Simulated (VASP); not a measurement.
# Si16C16O (a cell with a defect) in VASP: further runs

Si16C16O (a cell with a defect) is run at these levels: PBE, LDA; tasks: single point.

Program: VASP 6.6.1. These are calculated values, not measurements. Logs are shortened: lines on timing, memory, paths and dates and some standing lists are left out, and cuts for length are marked.

### Step 1. The cell of the first run

The cell holds a defect, 33 atoms: a = 7.586 Å, b = 7.586 Å, c = 7.586 Å, α = 109.47°, β = 109.47°, γ = 109.47°.

### Step 2. Single point, PBE

INCAR

```
PREC = Accurate
ENCUT = 520
EDIFF = 1E-6
ISMEAR = -1
SIGMA = 0.01
LREAL = Auto
LASPH = T
NELM = 120
ALGO = Normal
ISIF = 2
LWAVE = F
LCHARG = F
GGA = PE
NBANDS = 89
GGA_COMPAT = F
```

KPOINTS

```
Automatic mesh
0
Gamma
  1 1 1
```

POSCAR

```
Si16C16O
1.0
   -4.3797049987      4.3797049987     -4.3797049987
    4.3797049987      4.3797049987      4.3797049987
    4.3797049987     -4.3797049987     -4.3797049987
Si C O
16 16 1
Direct
    0.0096761547     -0.0050181732      0.7525226448
    0.0096055159      0.2531494051      0.4944085928
    0.0001291584      0.5039073009      0.2535345722
    0.0001356057      0.7541513492      0.0033133642
    0.2495697509      0.0024292502      0.5018440337
    0.2521122772      0.2556112314      0.2531010441
    0.2689004089      0.5115135015      0.0109275437
    0.2521341093      0.7536554252      0.7550081264
    0.5033517532      0.0068385836      0.2548638446
    0.4952582914      0.2562754673      0.0111028858
    0.4953140108      0.5116634162      0.7556872075
    0.5033916877      0.7554685163      0.5062836093
    0.7481707528      0.0052088815      0.0024871220
    0.7005277289      0.2622023595      0.7616308661
    0.7481681358      0.5030693052      0.5045773288
    0.7586968089      0.7588338067      0.2582344634
    0.0006497606      0.0067985537      0.0028398325
    0.0606129740      0.2505222431      0.7499142917
    0.0006470369      0.5034542623      0.5061777700
    0.0046762449      0.7554663132      0.2548604195
    0.2564260142      0.0007317970      0.7533305710
    0.2563799663      0.2539218137      0.5001936591
    0.2536100348      0.5058427653      0.2551011711
    0.2535480649      0.7556255800      0.0052063433
    0.5016399130      0.0054418481      0.5048527458
    0.4987057318      0.2543165904      0.2568997070
    0.5163438021      0.5141271019      0.0135323464
    0.4987548565      0.7574690764      0.7537513387
    0.7529577328      0.0054386066      0.2540315642
    0.7373649868      0.2541119131      0.0138060598
    0.7374607148      0.5143362771      0.7534916820
    0.7529813442      0.7546307301      0.5048468226
   -0.0485582251      0.3375891023     -0.1624578367
```

Potentials or basis: VASP PAW PBE potentials, release 64 (Si, C, O).

Run with:

```sh
> cat potpaw_PBE.64/Si/POTCAR potpaw_PBE.64/C/POTCAR potpaw_PBE.64/O/POTCAR > POTCAR
> mpirun -np 1 vasp_gam > vasp.out
```

OUTCAR:

```text
PREC = Accurate
   ENCUT = 520
   EDIFF = 1E-6
   ISMEAR = -1
   LREAL = Auto
   LASPH = T
   NELM = 120
   ISIF = 2
   GGA = PE

 ion  position               nearest neighbor table
   1  0.010  0.995  0.753-  18 1.85  21 1.86  32 1.89  17 1.90   8 3.00  10 3.01   5 3.04   4 3.05
                            15 3.05  16 3.06   6 3.10  12 3.14
   2  0.010  0.253  0.494-  18 1.85  22 1.86  29 1.89  19 1.90   6 3.00  11 3.01   5 3.04   3 3.05
                            13 3.05  16 3.06   8 3.10   9 3.14
   3  0.000  0.504  0.254-  20 1.89  30 1.91  23 1.91  19 1.92   2 3.05  16 3.07  14 3.08   5 3.09
                            13 3.09   6 3.10   4 3.10   8 3.11  15 3.12  12 3.12  10 3.13
   4  0.000  0.754  0.003-  20 1.89  31 1.91  24 1.91  17 1.92   1 3.05  16 3.07  14 3.08   5 3.09
                            15 3.09   8 3.10   3 3.10   6 3.11  13 3.12   9 3.12  11 3.13
   5  0.250  0.002  0.502-  20 1.87  21 1.90  22 1.90  25 1.90  14 2.81   1 3.04  16 3.04   2 3.04
                             3 3.09   4 3.09   9 3.10  12 3.10   6 3.11   8 3.11
   6  0.252  0.256  0.253-  26 1.86  22 1.87  23 1.89  17 1.90   2 3.00  10 3.00  15 3.07   7 3.09
                            12 3.10   9 3.10   3 3.10   1 3.10   4 3.11   5 3.11  11 3.11  13 3.12
   7  0.269  0.512  0.011-  27 1.86  18 1.88  24 1.91  23 1.91  33 1.97  10 2.99  11 2.99  16 3.03
                             9 3.07  12 3.07   8 3.09   6 3.09
   8  0.252  0.754  0.755-  28 1.86  21 1.87  24 1.89  19 1.90   1 3.00  11 3.01  13 3.07   7 3.09
                             9 3.10  12 3.10   4 3.10   2 3.10   3 3.11   5 3.11  10 3.11  15 3.12
   9  0.503  0.007  0.255-  26 1.88  24 1.90  29 1.90  25 1.90  10 3.06   7 3.07  15 3.07  13 3.08
[... 16 lines left out ...]
  18  0.061  0.251  0.750-  33 1.42   2 1.85   1 1.85   7 1.88
  19  0.001  0.503  0.506-   2 1.90   8 1.90  15 1.91   3 1.92
  20  0.005  0.755  0.255-   5 1.87  16 1.88   4 1.89   3 1.89
  21  0.256  0.001  0.753-   1 1.86   8 1.87   5 1.90  10 1.91
  22  0.256  0.254  0.500-   2 1.86   6 1.87   5 1.90  11 1.91
[... 8 lines left out ...]
  31  0.737  0.514  0.753-  11 1.84  14 1.86  15 1.89   4 1.91
  32  0.753  0.755  0.505-   1 1.89  15 1.90  16 1.90  12 1.90
  33  0.951  0.338  0.838-  18 1.42  14 1.61   7 1.97

  LATTYP: Found a body centered cubic cell.
 ALAT       =     8.7594099974

  Lattice vectors:

 A1 = (  -4.3797049987,   4.3797049987,  -4.3797049987)
 A2 = (   4.3797049987,   4.3797049987,   4.3797049987)
 A3 = (   4.3797049987,  -4.3797049987,  -4.3797049987)

Analysis of symmetry for initial positions (statically):
=====================================================================
 Subroutine PRICEL returns:
 Original cell was already a primitive cell.

 Routine SETGRP: Setting up the symmetry group for a
 body centered cubic supercell.

 Subroutine GETGRP returns: Found  1 space group operations
 (whereof  1 operations were pure point group operations)
 out of a pool of 48 trial point group operations.

The static configuration has the point symmetry C_1 .

Analysis of symmetry for dynamics (positions and initial velocities):
=====================================================================
 Subroutine PRICEL returns:
 Original cell was already a primitive cell.

 Routine SETGRP: Setting up the symmetry group for a
 body centered cubic supercell.

 Subroutine GETGRP returns: Found  1 space group operations
 (whereof  1 operations were pure point group operations)
 out of a pool of 48 trial point group operations.

The dynamic configuration has the point symmetry C_1 .

 Subroutine INISYM returns: Found  1 space group operations
 (whereof  1 operations are pure point group operations),
 and found     1 'primitive' translations

----------------------------------------------------------------------------------------

                                     Primitive cell

  volume of cell :     336.0428

  direct lattice vectors                    reciprocal lattice vectors
    -4.379704999  4.379704999 -4.379704999     0.000000000  0.114162940 -0.114162940
     4.379704999  4.379704999  4.379704999     0.114162940  0.114162940  0.000000000
     4.379704999 -4.379704999 -4.379704999     0.114162940  0.000000000 -0.114162940

  length of vectors
     7.585871580  7.585871580  7.585871580     0.161450778  0.161450778  0.161450778

  position of ions in fractional coordinates (direct lattice)
     0.009676155  0.994981827  0.752522645
     0.009605516  0.253149405  0.494408593
     0.000129158  0.503907301  0.253534572
     0.000135606  0.754151349  0.003313364
     0.249569751  0.002429250  0.501844034
     0.252112277  0.255611231  0.253101044
[... 25 lines left out ...]
     0.752981344  0.754630730  0.504846823
     0.951441775  0.337589102  0.837542163

  ion indices of the primitive-cell ions
   primitive index   ion index
                 1           1
                 2           2
                 3           3
                 4           4
                 5           5
                 6           6
[... 25 lines left out ...]
                32          32
                33          33

----------------------------------------------------------------------------------------

 KPOINTS: Automatic mesh

Automatic generation of k-mesh.
 Grid dimensions read from file:
 generate k-points for:    1    1    1

 Generating k-lattice:

  Cartesian coordinates                     Fractional coordinates (reciprocal lattice)
     0.000000000  0.114162940 -0.114162940     1.000000000  0.000000000  0.000000000
     0.114162940  0.114162940  0.000000000     0.000000000  1.000000000  0.000000000
     0.114162940  0.000000000 -0.114162940     0.000000000  0.000000000  1.000000000

  Length of vectors
     0.161450778  0.161450778  0.161450778

  Shift w.r.t. Gamma in fractional coordinates (k-lattice)
     0.000000000  0.000000000  0.000000000

 Subroutine IBZKPT returns following result:
 ===========================================

 Found      1 irreducible k-points:

 Following reciprocal coordinates:
            Coordinates               Weight
  0.000000  0.000000  0.000000      1.000000
   k-points           NKPTS =      1   k-points in BZ     NKDIM =      1   number of bands    NBANDS=     89
   number of dos      NEDOS =    301   number of ions     NIONS =     33
   total plane-waves  NPLWV = 175616
   dimension x,y,z NGX =    56 NGY =   56 NGZ =   56
   dimension x,y,z NGXF=   112 NGYF=  112 NGZF=  112
   ions per type =              16  16   1
   NGX,Y,Z   is equivalent  to a cutoff of  12.27, 12.27, 12.27 a.u.
   NGXF,Y,Z  is equivalent  to a cutoff of  24.55, 24.55, 24.55 a.u.
 SYSTEM =  unknown system
   PREC   = accura    normal or accurate (medium, high low for compatibility)
   ISTART =      0    job   : 0-new  1-cont  2-samecut
   ICHARG =      2    charge: 1-file 2-atom 10-const
   ISPIN  =      1    spin polarized calculation?
   LNONCOLLINEAR =      F non collinear calculations
   LSORBIT =      F    spin-orbit coupling
   LASPH  =      T    aspherical Exc in radial PAW
   ENCUT  =  520.0 eV  38.22 Ry    6.18 a.u.  14.10 14.10 14.10*2*pi/ulx,y,z
   NELM   =    120;   NELMIN=  2; NELMDL= -5     # of ELM steps
   EDIFF  = 0.1E-05   stopping-criterion for ELM
   LREAL  =      T    real-space projection
   EDIFFG = 0.1E-04   stopping-criterion for IOM
   NSW    =      0    number of steps for IOM
   IBRION =     -1    ionic relax: 0-MD 1-quasi-New 2-CG
   NFREE  =      0    steps in history (QN), initial steepest desc. (CG)
   ISIF   =      2    stress and relaxation
   ISYM   =      2    0-nonsym 1-usesym 2-fastsym
   POTIM  = 0.5000    time-step for ionic-motion
   TEBEG  =    0.0;   TEEND  =   0.0 temperature during run
   PSTRESS=    0.0 pullay stress
   NELECT =     134.0000    total number of electrons
   NUPDOWN=      -1.0000    fix difference up-down
   EMIN   =  10.00;   EMAX   =-10.00  energy-range for DOS
   EFERMI =   0.00;   METHOD = LEGACY
   ISMEAR =    -1;   SIGMA  =   0.01  broadening in eV -4-tet -1-fermi 0-gaus
   EFERMI_NEDOS =   21; number of points for ismear=-14 and -15
   IALGO  =     38    algorithm
   IMIX   =      4    mixing-type and parameters
     AMIX     =   0.40;   BMIX     =  1.00
     AMIX_MAG =   1.60;   BMIX_MAG =  1.00
  volume/ion in A,a.u.               =      10.18        68.72
  Fermi-wavevector in a.u.,A,eV,Ry     =   1.204976  2.277074 19.755198  1.451966
  Thomas-Fermi vector in A             =   2.340685
   LORBIT       =      0    0 simple, 1 ext, 2 COOP (PROOUT), +10 PAW based schemes
   GGA     = PE    functional components
   LHFCALC =     F    Hartree Fock is set to
   AEXX    =    0.0000 exact exchange contribution
   IVDW    =     0    specifies the selected vdW correction
   LEPSILON=     F    determine dielectric tensor
   LRPA    =     F    only Hartree local field effects (RPA)
 non-spin polarized calculation
  energy-cutoff  :      520.00
  volume of cell :      336.04
 maximum number of plane-waves:      4475
   NGX = 29   NGY = 29   NGZ = 29

 number of electron     134.0000002 magnetization

 Free energy of the ion-electron system (eV)
  ---------------------------------------------------
  ext. energy  EPLUGINS =         0.00000000
  ---------------------------------------------------
  free energy    TOTEN  =      -241.76366369 eV

  energy without entropy =     -241.76366369  energy(sigma->0) =     -241.76366369

 E-fermi :   8.3435     XC(G=0): -11.3713

 val. band max:        8.0715850760   @ k =   0.0000   0.0000   0.0000
 cond. band min:       9.1768913827   @ k =   0.0000   0.0000   0.0000
 fundamental gap:      1.1053063067
 Fermi energy:         8.3434727335

 k-point     1 :       0.0000    0.0000    0.0000
  band No.  band energies     occupation
      1     -13.7824      2.00000
      2      -7.0590      2.00000
      3      -5.3750      2.00000
      4      -4.3977      2.00000
      5      -4.3850      2.00000
      6      -4.2849      2.00000
[... 71 lines left out ...]
     78      13.4538      0.00000
     79      13.4669      0.00000
 [bands above 79 left out]

------------------------ aborting loop because EDIFF is reached ----------------------------------------

  FORCE on cell =-STRESS in cart. coord.  units (eV):
  Direction    XX          YY          ZZ          XY          YZ          ZX
  --------------------------------------------------------------------------------------
  -------------------------------------------------------------------------------------
  Total       15.2400154     15.0586314     15.0953914     -9.5051853     -8.9190251      9.4819011
  in kB       72.6610082     71.7962095     71.9714733    -45.3186120    -42.5239307     45.2075981
  external PRESSURE =      72.1428970 kB  Pullay stress =       0.0000000 kB

 VOLUME and BASIS-vectors are now :
 -----------------------------------------------------------------------------
  energy-cutoff  :      520.00
  volume of cell :      336.04
      direct lattice vectors                 reciprocal lattice vectors
    -4.379704999  4.379704999 -4.379704999     0.000000000  0.114162940 -0.114162940
     4.379704999  4.379704999  4.379704999     0.114162940  0.114162940  0.000000000
     4.379704999 -4.379704999 -4.379704999     0.114162940  0.000000000 -0.114162940

 POSITION                                       TOTAL-FORCE (eV/Angst)
 -----------------------------------------------------------------------------------
      7.61118      1.10428      1.01952        -0.110583     -0.112164     -0.112253
      3.23201     -1.01457     -1.09871        -0.111127      0.112652      0.114385
      3.31681      1.09712      1.09599        -0.006033      0.034089      0.099156
      3.31688      3.28904      3.28785        -0.008686     -0.098453     -0.034614
      1.11553     -1.09425     -3.28033         0.065499     -0.133153      0.133299
      1.12383      1.11517     -1.09318        -0.036309      0.174606      0.031871
[... 25 lines left out ...]
      2.21830      4.39182     -2.20386         0.150773      0.019902      0.054696
      0.97969      1.97739     -6.35668        -0.579694      0.026156     -0.028660
 -----------------------------------------------------------------------------------
    total drift:                               -0.096107     -0.055100      0.035966

  FREE ENERGIE OF THE ION-ELECTRON SYSTEM (eV)
  ---------------------------------------------------
  free  energy   TOTEN  =      -241.7636636880 eV

  energy  without entropy=     -241.7636636880  energy(sigma->0) =     -241.76366369
```

It took 54 s on 1 thread of Intel Xeon 8481C, shared host; peak memory 0.4 GiB.

What came out:

| Quantity | Value |
| --- | --- |
| Free energy | -241.7637 eV |
| Pressure | 7.2 GPa |
| Largest force | 0.585 eV/Å |
| Band gap on the k mesh | 1.11 eV |

Forces on the atoms (eV/Å):
```
Si  -0.111 -0.112 -0.112
Si  -0.111  0.113  0.114
Si  -0.006  0.034  0.099
Si  -0.009 -0.098 -0.035
Si   0.065 -0.133  0.133
Si  -0.036  0.175  0.032
Si   0.390  0.309 -0.308
Si  -0.038 -0.032 -0.176
Si  -0.011  0.088  0.058
Si   0.004 -0.044 -0.095
Si   0.005  0.094  0.047
Si  -0.011 -0.056 -0.088
Si  -0.062 -0.041  0.059
Si   0.008 -0.288  0.293
Si  -0.061 -0.059  0.042
Si   0.145  0.140 -0.141
C    0.037  0.004  0.220
C    0.073  0.205 -0.207
C    0.032 -0.219  0.000
C   -0.041  0.105 -0.105
C    0.090  0.024  0.168
C    0.089 -0.169 -0.026
C   -0.100 -0.106 -0.001
C   -0.099  0.000  0.107
C    0.067  0.257 -0.257
C   -0.059 -0.008  0.045
C    0.065 -0.120  0.118
C   -0.055 -0.043  0.006
C    0.151 -0.055 -0.022
C    0.011  0.122  0.128
C    0.007 -0.129 -0.122
C    0.151  0.020  0.055
O   -0.580  0.026 -0.029
```

Stress tensor (GPa, compression positive):
```
 7.27 -4.53  4.52
-4.53  7.18 -4.25
 4.52 -4.25  7.20
```

Caveat: the k points lie up to 1.01 Å⁻¹ apart, too coarse for converged energies, forces and pressures.

### Step 3. Single point, LDA

INCAR

```
SYSTEM = Si16C16O
PREC = Accurate
ENCUT = 520
EDIFF = 1E-6
ISMEAR = -1
SIGMA = 0.01
LREAL = Auto
LASPH = .TRUE.
NELM = 120
ALGO = Normal
ISIF = 2
LWAVE = .FALSE.
LCHARG = .FALSE.
NBANDS = 89
GGA_COMPAT = .FALSE.
```

KPOINTS

```
Automatic mesh
0
Gamma
  1 1 1
  0.25 0.25 0.25
```

POSCAR is that of step 2.

Potentials or basis: VASP PAW LDA potentials, release 64 (Si, C, O).

Run with:

```sh
> cat potpaw_LDA.64/Si/POTCAR potpaw_LDA.64/C/POTCAR potpaw_LDA.64/O/POTCAR > POTCAR
> mpirun -np 1 vasp_std > vasp.out
```

Wall time 49 s (1 thread of Intel Xeon (Emerald Rapids), shared host); peak memory 0.32 GiB.

Results (log left out):

| Property | Result |
| --- | --- |
| Free energy | -269.5370 eV |
| Pressure | -0.6 GPa |
| Largest force | 0.302 eV/Å |
| Band gap on the k mesh | 3.05 eV |

Forces on the atoms (eV/Å):
```
Si   0.012  0.034  0.005
Si   0.011 -0.004 -0.031
Si  -0.024  0.013  0.025
Si  -0.026 -0.025 -0.012
Si  -0.010 -0.003  0.002
Si   0.000  0.006 -0.019
Si   0.014 -0.044  0.044
Si  -0.002  0.020 -0.005
Si   0.004  0.008 -0.004
Si  -0.009  0.020 -0.039
Si  -0.009  0.038 -0.018
Si   0.004  0.004 -0.008
Si   0.003  0.002  0.015
Si  -0.036  0.163 -0.163
Si   0.003 -0.015 -0.002
Si  -0.016 -0.009  0.008
C   -0.009  0.012 -0.013
C    0.265 -0.104  0.099
C   -0.014  0.013 -0.009
C    0.014 -0.002  0.002
C    0.025 -0.025  0.029
C    0.024 -0.029  0.022
C   -0.030 -0.010  0.010
C   -0.030 -0.009  0.011
C    0.049  0.002 -0.002
C   -0.005  0.004  0.018
C    0.031 -0.008  0.006
C   -0.002 -0.016 -0.005
C   -0.013  0.010 -0.004
C   -0.008  0.022  0.062
C   -0.008 -0.063 -0.022
C   -0.014  0.002 -0.011
O   -0.194 -0.006  0.010
```

Stress tensor (GPa, compression positive):
```
-0.31 -3.97  3.96
-3.97 -0.83 -3.64
 3.96 -3.64 -0.82
```

Levels at points of the mesh, in eV from the valence-band top:
| k point | band 65 | band 66 | band 67 | band 68 | band 69 | band 70 |
| --- | --- | --- | --- | --- | --- | --- |
| (0.25, 0.25, 0.25) | -0.35 | -0.06 | 0.00 | 3.05 | 3.57 | 3.60 |

Caveat: the k points lie up to 1.01 Å⁻¹ apart.

### Step 4. Single point, PBE

INCAR

```
PREC = Accurate
ENCUT = 520
EDIFF = 1E-6
ISMEAR = -1
SIGMA = 0.01
LREAL = Auto
LASPH = T
NELM = 120
ALGO = Normal
ISIF = 2
LWAVE = F
LCHARG = T
GGA = PE
LELF = T
LVHAR = T
NBANDS = 89
GGA_COMPAT = F
```

KPOINTS is that of step 3.

POSCAR is that of step 3.

Potentials or basis: VASP PAW PBE potentials, release 64 (Si, C, O).

Run with:

```sh
> cat potpaw_PBE.64/Si/POTCAR potpaw_PBE.64/C/POTCAR potpaw_PBE.64/O/POTCAR > POTCAR
> mpirun -np 1 vasp_std > vasp.out
```

Run time: 95 s. Hardware: 1 thread of Intel Xeon (Emerald Rapids), shared host; peak memory 0.4 GiB.

The run converged. Its results:

- Free energy: -243.0956 eV
- Pressure: 6.9 GPa
- Largest force: 0.107 eV/Å
- Band gap on the k mesh: 3.11 eV

Forces on the atoms (eV/Å):
```
Si   0.002  0.005 -0.005
Si   0.002  0.006 -0.002
Si  -0.007  0.004  0.006
Si  -0.009 -0.006 -0.004
Si  -0.005 -0.002  0.001
Si   0.002  0.003 -0.008
Si   0.018  0.008 -0.007
Si   0.000  0.009 -0.002
Si   0.002  0.006 -0.001
Si   0.001  0.004 -0.004
Si   0.002  0.004 -0.002
Si   0.002  0.002 -0.006
Si  -0.001  0.003  0.007
Si   0.020 -0.019  0.019
Si  -0.001 -0.007 -0.002
Si   0.000  0.003 -0.004
C   -0.003  0.001 -0.001
C   -0.098  0.029 -0.033
C   -0.008  0.002  0.002
C   -0.001 -0.005  0.005
C    0.007 -0.008  0.010
C    0.006 -0.010  0.005
C   -0.009 -0.007  0.004
C   -0.008 -0.003  0.008
C   -0.001  0.009 -0.009
C   -0.002  0.000  0.000
C    0.016  0.007 -0.009
C    0.001  0.002 -0.002
C   -0.001 -0.004 -0.004
C    0.002 -0.003  0.005
C    0.001 -0.006  0.002
C   -0.001  0.001  0.003
O    0.073 -0.026  0.028
```

Stress tensor (GPa, compression positive):
```
 7.28 -4.11  4.10
-4.11  6.70 -3.80
 4.10 -3.80  6.71
```

Levels at points of the mesh, in eV from the valence-band top:
```tsv
k point	band 63	band 64	band 65	band 66	band 67	band 68	band 69	band 70	band 71	band 72
(0.25, 0.25, 0.25)	-0.41	-0.37	-0.37	-0.06	0.00	3.11	3.64	3.66	3.74	3.89
```

Caveat: the k points lie up to 1.01 Å⁻¹ apart.

### Step 5. Overview

| level | potentials or basis | k mesh | gap on the mesh (eV) | pressure (GPa) | largest force (eV/Å) |
| --- | --- | --- | --- | --- | --- |
| PBE | VASP PAW PBE potentials, release 64 (Si, C, O) | 1 × 1 × 1 | 1.11 | 7.2 | 0.58 |
| LDA | VASP PAW LDA potentials, release 64 (Si, C, O) | 1 × 1 × 1, shifted | 3.05 | -0.6 | 0.30 |
| PBE | VASP PAW PBE potentials, release 64 (Si, C, O) | 1 × 1 × 1, shifted | 3.11 | 6.9 | 0.11 |

Alike in all rows: task single point; no spin polarisation; cell as given; cutoff (eV) 520; smearing fermi-dirac 0.01 eV.

Caveats: all runs use coarse meshes.

Total energies depend on the potentials used, so only differences within one code and one set of settings carry meaning.
